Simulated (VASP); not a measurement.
# RbLuSe2 (R-3m) in VASP: a series of runs

The runs below take RbLuSe2 through single point, with PBEsol.

Everything below comes from runs of VASP 6.6.1. Logs are shortened: lines on timing, memory, paths and dates and some standing lists are left out, and cuts for length are marked.

## 1. The cell of the first run

The structure is trigonal, space group R-3m (No. 166). Conventional cell: a = 3.770 Å, b = 3.770 Å, c = 22.175 Å, α = 90.00°, β = 90.00°, γ = 120.00°. Rb (site symmetry -3m) has 6 Se at 3.06 Å and 6 Rb at 3.77 Å within 4.0 Å. Lu (site symmetry -3m) has 6 Se at 2.67 Å within 3.5 Å. Within 3.5 Å of Se (site symmetry 3m) lie 3 Lu at 2.67 Å and 3 Rb at 3.06 Å.

## 2. Single point, PBEsol

The input, INCAR:

```
SYSTEM = RbLuSe2
PREC = Accurate
ENCUT = 520
EDIFF = 1E-6
ISMEAR = 0
SIGMA = 0.01
LREAL = .False.
LASPH = .True.
NELM = 60
ALGO = Normal
ISIF = 2
LWAVE = .False.
LCHARG = .False.
GGA = PS
NBANDS = 31
```

The input, KPOINTS:

```
regular mesh
0
Gamma
  6 6 6
  0 0 0
```

The input, POSCAR:

```
RbLuSe2
1.0
    1.8850332417      1.0883244495      7.3916402466
   -1.8850332417      1.0883244495      7.3916402466
    0.0000000000     -2.1766488990      7.3916402466
Rb Lu Se
1 1 2
Direct
    0.0000000000      0.0000000000      0.0000000000
    0.5000000000      0.5000000000      0.5000000000
    0.2363043656      0.2363043656      0.2363043656
    0.7636956344      0.7636956344      0.7636956344
```

Potentials or basis: VASP PAW PBE potentials, release 64 (Rb_sv, Lu, Se).

On the command line:

```bash
$ cat potpaw_PBE.64/Rb_sv/POTCAR potpaw_PBE.64/Lu/POTCAR potpaw_PBE.64/Se/POTCAR > POTCAR
$ mpirun -np 1 vasp_std > vasp.out
```

OUTCAR:

```text
SYSTEM = RbLuSe2
   PREC = Accurate
   ENCUT = 520
   EDIFF = 1E-6
   ISMEAR = 0
   LREAL = .False.
   LASPH = .True.
   NELM = 60
   ISIF = 2
   GGA = PS

 ion  position               nearest neighbor table
   1  0.000  0.000  0.000-   4 3.06   3 3.06   4 3.06   4 3.06   3 3.06   3 3.06   2 4.29   2 4.29
                             2 4.29   2 4.29   2 4.29   2 4.29
   2  0.500  0.500  0.500-   3 2.67   4 2.67   3 2.67   3 2.67   4 2.67   4 2.67   1 4.29   1 4.29
                             1 4.29   1 4.29   1 4.29   1 4.29
   3  0.236  0.236  0.236-   2 2.67   2 2.67   2 2.67   1 3.06   1 3.06   1 3.06
   4  0.764  0.764  0.764-   2 2.67   2 2.67   2 2.67   1 3.06   1 3.06   1 3.06

  LATTYP: Found a trigonal (rhomboedric) cell.
 ALAT       =     7.7054620864
 COS(alpha) =     0.8803064780

  Lattice vectors:

 A1 = (   1.8850332417,   1.0883244495,   7.3916402466)
 A2 = (  -1.8850332417,   1.0883244495,   7.3916402466)
 A3 = (   0.0000000000,  -2.1766488990,   7.3916402466)

Analysis of symmetry for initial positions (statically):
=====================================================================
 Subroutine PRICEL returns:
 Original cell was already a primitive cell.

 Routine SETGRP: Setting up the symmetry group for a
 trigonal (rhombohedral) supercell.

 Subroutine GETGRP returns: Found 12 space group operations
 (whereof 12 operations were pure point group operations)
 out of a pool of 12 trial point group operations.

The static configuration has the point symmetry D_3d.

Analysis of symmetry for dynamics (positions and initial velocities):
=====================================================================
 Subroutine PRICEL returns:
 Original cell was already a primitive cell.

 Routine SETGRP: Setting up the symmetry group for a
 trigonal (rhombohedral) supercell.

 Subroutine GETGRP returns: Found 12 space group operations
 (whereof 12 operations were pure point group operations)
 out of a pool of 12 trial point group operations.

The dynamic configuration has the point symmetry D_3d.

 Subroutine INISYM returns: Found 12 space group operations
 (whereof 12 operations are pure point group operations),
 and found     1 'primitive' translations

----------------------------------------------------------------------------------------

                                     Primitive cell

  volume of cell :      90.9849

  direct lattice vectors                    reciprocal lattice vectors
     1.885033242  1.088324449  7.391640247     0.265247312  0.153140607  0.045095990
    -1.885033242  1.088324449  7.391640247    -0.265247312  0.153140607  0.045095990
     0.000000000 -2.176648899  7.391640247     0.000000000 -0.306281214  0.045095990

  length of vectors
     7.705462086  7.705462086  7.705462086     0.309583317  0.309583317  0.309583317

  position of ions in fractional coordinates (direct lattice)
     0.000000000  0.000000000  0.000000000
     0.500000000  0.500000000  0.500000000
     0.236304366  0.236304366  0.236304366
     0.763695634  0.763695634  0.763695634

  ion indices of the primitive-cell ions
   primitive index   ion index
                 1           1
                 2           2
                 3           3
                 4           4

----------------------------------------------------------------------------------------

 KPOINTS: regular mesh

Automatic generation of k-mesh.
 Grid dimensions read from file:
 generate k-points for:    6    6    6

 Generating k-lattice:

  Cartesian coordinates                     Fractional coordinates (reciprocal lattice)
     0.044207885  0.025523434  0.007515998     0.166666667  0.000000000 -0.000000000
    -0.044207885  0.025523434  0.007515998     0.000000000  0.166666667 -0.000000000
     0.000000000 -0.051046869  0.007515998    -0.000000000 -0.000000000  0.166666667

  Length of vectors
     0.051597220  0.051597220  0.051597220

  Shift w.r.t. Gamma in fractional coordinates (k-lattice)
     0.000000000  0.000000000  0.000000000

 Subroutine IBZKPT returns following result:
 ===========================================

 Found     32 irreducible k-points:

 Following reciprocal coordinates:
            Coordinates               Weight
  0.000000  0.000000  0.000000      1.000000
  0.166667 -0.000000  0.000000      6.000000
  0.333333 -0.000000  0.000000      6.000000
  0.500000  0.000000  0.000000      3.000000
  0.166667  0.166667  0.000000      6.000000
  0.333333  0.166667  0.000000     12.000000
[... 16 lines left out ...]
  0.500000  0.500000  0.166667      6.000000
 -0.333333  0.500000  0.166667     12.000000
 [... further k-points ...]
   k-points           NKPTS =     32   k-points in BZ     NKDIM =     32   number of bands    NBANDS=     31
   number of dos      NEDOS =    301   number of ions     NIONS =      4
   total plane-waves  NPLWV = 216000
   dimension x,y,z NGX =    60 NGY =   60 NGZ =   60
   dimension x,y,z NGXF=   120 NGYF=  120 NGZF=  120
   ions per type =               1   1   2
   NGX,Y,Z   is equivalent  to a cutoff of  12.95, 12.95, 12.95 a.u.
   NGXF,Y,Z  is equivalent  to a cutoff of  25.89, 25.89, 25.89 a.u.
 SYSTEM =  RbLuSe2
   PREC   = accura    normal or accurate (medium, high low for compatibility)
   ISTART =      0    job   : 0-new  1-cont  2-samecut
   ICHARG =      2    charge: 1-file 2-atom 10-const
   ISPIN  =      1    spin polarized calculation?
   LNONCOLLINEAR =      F non collinear calculations
   LSORBIT =      F    spin-orbit coupling
   LASPH  =      T    aspherical Exc in radial PAW
   ENCUT  =  520.0 eV  38.22 Ry    6.18 a.u.  14.33 14.33 14.33*2*pi/ulx,y,z
   NELM   =     60;   NELMIN=  2; NELMDL= -5     # of ELM steps
   EDIFF  = 0.1E-05   stopping-criterion for ELM
   LREAL  =      F    real-space projection
   EDIFFG = 0.1E-04   stopping-criterion for IOM
   NSW    =      0    number of steps for IOM
   IBRION =     -1    ionic relax: 0-MD 1-quasi-New 2-CG
   NFREE  =      0    steps in history (QN), initial steepest desc. (CG)
   ISIF   =      2    stress and relaxation
   ISYM   =      2    0-nonsym 1-usesym 2-fastsym
   POTIM  = 0.5000    time-step for ionic-motion
   TEBEG  =    0.0;   TEEND  =   0.0 temperature during run
   PSTRESS=    0.0 pullay stress
   NELECT =      46.0000    total number of electrons
   NUPDOWN=      -1.0000    fix difference up-down
   EMIN   =  10.00;   EMAX   =-10.00  energy-range for DOS
   EFERMI =   0.00;   METHOD = LEGACY
   ISMEAR =     0;   SIGMA  =   0.01  broadening in eV -4-tet -1-fermi 0-gaus
   EFERMI_NEDOS =   21; number of points for ismear=-14 and -15
   IALGO  =     38    algorithm
   IMIX   =      4    mixing-type and parameters
     AMIX     =   0.40;   BMIX     =  1.00
     AMIX_MAG =   1.60;   BMIX_MAG =  1.00
  volume/ion in A,a.u.               =      22.75       153.50
  Fermi-wavevector in a.u.,A,eV,Ry     =   1.304180  2.464543 23.141961  1.700886
  Thomas-Fermi vector in A             =   2.435133
   LORBIT       =      0    0 simple, 1 ext, 2 COOP (PROOUT), +10 PAW based schemes
   GGA     = PS    functional components
   LHFCALC =     F    Hartree Fock is set to
   AEXX    =    0.0000 exact exchange contribution
   IVDW    =     0    specifies the selected vdW correction
   LEPSILON=     F    determine dielectric tensor
   LRPA    =     F    only Hartree local field effects (RPA)
 non-spin polarized calculation
 Gauss-broadening in eV      SIGMA  =   0.01
  energy-cutoff  :      520.00
  volume of cell :       90.98
 maximum number of plane-waves:      2469
 NGX is ok and might be reduce to    60
   NGX = 29   NGY = 29   NGZ = 29

 number of electron      45.9999998 magnetization

 Free energy of the ion-electron system (eV)
  ---------------------------------------------------
  ext. energy  EPLUGINS =         0.00000000
  ---------------------------------------------------
  free energy    TOTEN  =       -19.49073799 eV

  energy without entropy =      -19.49073799  energy(sigma->0) =      -19.49073799

 E-fermi :   3.5660     XC(G=0): -10.4307

 val. band max:        3.4089151059   @ k =   0.0000   0.0000   0.0000
 cond. band min:       4.2333108480   @ k =   0.5000   0.5000   0.0000
 fundamental gap:      0.8243957421
 Fermi energy:         3.5660038023

 k-point     1 :       0.0000    0.0000    0.0000
  band No.  band energies     occupation
      1     -51.8886      2.00000
      2     -23.0183      2.00000
      3     -22.7141      2.00000
      4     -22.5779      2.00000
      5     -22.5779      2.00000
      6      -9.8399      2.00000
[... 23 lines left out ...]
     30       8.4162      0.00000
     31       9.4016      0.00000

 k-point     2 :       0.1667   -0.0000    0.0000
  band No.  band energies     occupation
      1     -51.8869      2.00000
      2     -22.9868      2.00000
      3     -22.6989      2.00000
      4     -22.6382      2.00000
      5     -22.5906      2.00000
      6      -9.6530      2.00000
[... 23 lines left out ...]
     30       9.0202      0.00000
     31      10.6064      0.00000

 k-point     3 :       0.3333   -0.0000    0.0000
  band No.  band energies     occupation
      1     -51.8833      2.00000
      2     -22.9233      2.00000
      3     -22.7567      2.00000
      4     -22.6668      2.00000
      5     -22.6158      2.00000
      6      -9.3794      2.00000
[... 23 lines left out ...]
     30       9.7563      0.00000
     31      10.3163      0.00000

 k-point     4 :       0.5000    0.0000    0.0000
  band No.  band energies     occupation
      1     -51.8816      2.00000
      2     -22.8924      2.00000
      3     -22.8121      2.00000
      4     -22.6514      2.00000
      5     -22.6283      2.00000
      6      -9.4214      2.00000
[... 635 lines left out ...]
     30      10.1533      0.00000
     31      10.2704      0.00000

 k-point    23 :       0.5000    0.5000    0.1667
  band No.  band energies     occupation
      1     -51.8833      2.00000
      2     -22.9231      2.00000
      3     -22.7580      2.00000
      4     -22.6656      2.00000
      5     -22.6158      2.00000
      6      -9.3711      2.00000
[... 23 lines left out ...]
     30       9.7575      0.00000
     31      10.0266      0.00000

 k-point    24 :      -0.3333    0.5000    0.1667
  band No.  band energies     occupation
      1     -51.8816      2.00000
      2     -22.8890      2.00000
      3     -22.7843      2.00000
      4     -22.6621      2.00000
      5     -22.6503      2.00000
      6      -9.1375      2.00000
[... 23 lines left out ...]
     30      10.0161      0.00000
     31      10.3708      0.00000

 [... further k-points ...]
[... 5 lines left out ...]
  --------------------------------------------------------------------------------------
  -------------------------------------------------------------------------------------
  Total        8.7616546      8.7616546      8.7864133      0.0000000      0.0000000      0.0000000
  in kB      154.2862558    154.2862558    154.7222389      0.0000000      0.0000000      0.0000000
  external PRESSURE =     154.4315835 kB  Pullay stress =       0.0000000 kB

 VOLUME and BASIS-vectors are now :
 -----------------------------------------------------------------------------
  energy-cutoff  :      520.00
  volume of cell :       90.98
      direct lattice vectors                 reciprocal lattice vectors
     1.885033242  1.088324449  7.391640247     0.265247312  0.153140607  0.045095990
    -1.885033242  1.088324449  7.391640247    -0.265247312  0.153140607  0.045095990
     0.000000000 -2.176648899  7.391640247     0.000000000 -0.306281214  0.045095990

 POSITION                                       TOTAL-FORCE (eV/Angst)
 -----------------------------------------------------------------------------------
      0.00000      0.00000      0.00000         0.000000     -0.000000      0.000000
      0.00000      0.00000     11.08746        -0.000000      0.000000      0.000000
      0.00000      0.00000      5.24003         0.000000      0.000000      0.028230
      0.00000      0.00000     16.93489         0.000000     -0.000000     -0.028230
 -----------------------------------------------------------------------------------
    total drift:                                0.000000      0.000000      0.000000

  FREE ENERGIE OF THE ION-ELECTRON SYSTEM (eV)
  ---------------------------------------------------
  free  energy   TOTEN  =       -19.4907379902 eV

  energy  without entropy=      -19.4907379902  energy(sigma->0) =      -19.49073799
```

Run time: 3.4 min. Hardware: 1 thread of Intel Xeon Platinum 8488C (Sapphire Rapids), shared host; peak memory 0.55 GiB.

Results:

```
Free energy            : -19.4907 eV
Pressure               : 15.4 GPa
Largest force          : 0.028 eV/Å
Band gap on the k mesh : 0.82 eV, indirect (least direct gap 1.82 eV)
```

Forces on the atoms (eV/Å):
```
Rb   0.000  0.000  0.000
Lu   0.000  0.000  0.000
Se   0.000  0.000  0.028
Se   0.000  0.000 -0.028
```

Caveat: the PAW data sets were made with another functional, which shifts forces and pressure a little; spin-orbit coupling is left out, which moves the levels of the heavy elements. A k mesh can miss the band edges.

## 3. Single point, PBEsol

This run uses another cell than the first one, of 24.05 Å³/atom, 1.057 times its volume.

The input, INCAR:

```
PREC = Accurate
ENCUT = 520
EDIFF = 1E-6
ISMEAR = 0
SIGMA = 0.01
LREAL = F
LASPH = T
NELM = 60
ALGO = Normal
ISIF = 2
LWAVE = F
LCHARG = T
GGA = PS
LELF = T
LVHAR = T
NBANDS = 31
```

The input, KPOINTS:

```
regular mesh
0
Gamma
  6 6 6
```

The input, POSCAR:

```
RbLuSe2
1.0
    1.9273314937      1.1127453567      7.4763094813
   -1.9273314937      1.1127453567      7.4763094813
    0.0000000000     -2.2254907134      7.4763094813
Rb Lu Se
1 1 2
Direct
    0.0000000000      0.0000000000      0.0000000000
    0.5000000000      0.5000000000      0.5000000000
    0.2352629939      0.2352629939      0.2352629939
    0.7647370061      0.7647370061      0.7647370061
```

Potentials or basis: VASP PAW PBE potentials, release 64 (Rb_sv, Lu, Se).

On the command line:

```bash
$ cat potpaw_PBE.64/Rb_sv/POTCAR potpaw_PBE.64/Lu/POTCAR potpaw_PBE.64/Se/POTCAR > POTCAR
$ mpirun -np 1 vasp_std > vasp.out
```

Run time: 3.4 min. Hardware: 1 thread of Intel Xeon Platinum 8488C (Sapphire Rapids), shared host; peak memory 0.55 GiB.

The run converged. Its results:

```
Free energy            : -19.9064 eV
Pressure               : 10.3 GPa
Largest force          : 0.026 eV/Å
Band gap on the k mesh : 1.11 eV, indirect (least direct gap 2.09 eV)
```

Forces in eV/Å, atoms in the order of the input:
```
Rb   0.000  0.000  0.000
Lu   0.000  0.000  0.000
Se   0.000  0.000  0.026
Se   0.000  0.000 -0.026
```

Levels at points of the mesh, in eV from the valence-band top:
| k point | band 20 | band 21 | band 22 | band 23 | band 24 | band 25 | band 26 | band 27 |
| --- | --- | --- | --- | --- | --- | --- | --- | --- |
| (0.00, 0.00, 0.00) | -2.03 | -0.53 | 0.00 | 0.00 | 2.37 | 3.01 | 3.01 | 3.48 |
| (0.50, 0.00, 0.00) | -2.01 | -1.99 | -1.89 | -1.24 | 1.73 | 3.40 | 5.10 | 5.31 |
| (0.50, 0.50, 0.00) | -2.60 | -2.09 | -1.24 | -0.98 | 1.11 | 4.33 | 5.04 | 5.23 |
| (0.50, 0.50, 0.50) | -1.94 | -1.76 | -0.23 | -0.23 | 3.07 | 3.10 | 3.10 | 3.68 |

Caveat: the PAW data sets were made with another functional, which shifts forces and pressure a little; spin-orbit coupling is left out, which moves the levels of the heavy elements. A k mesh can miss the band edges.
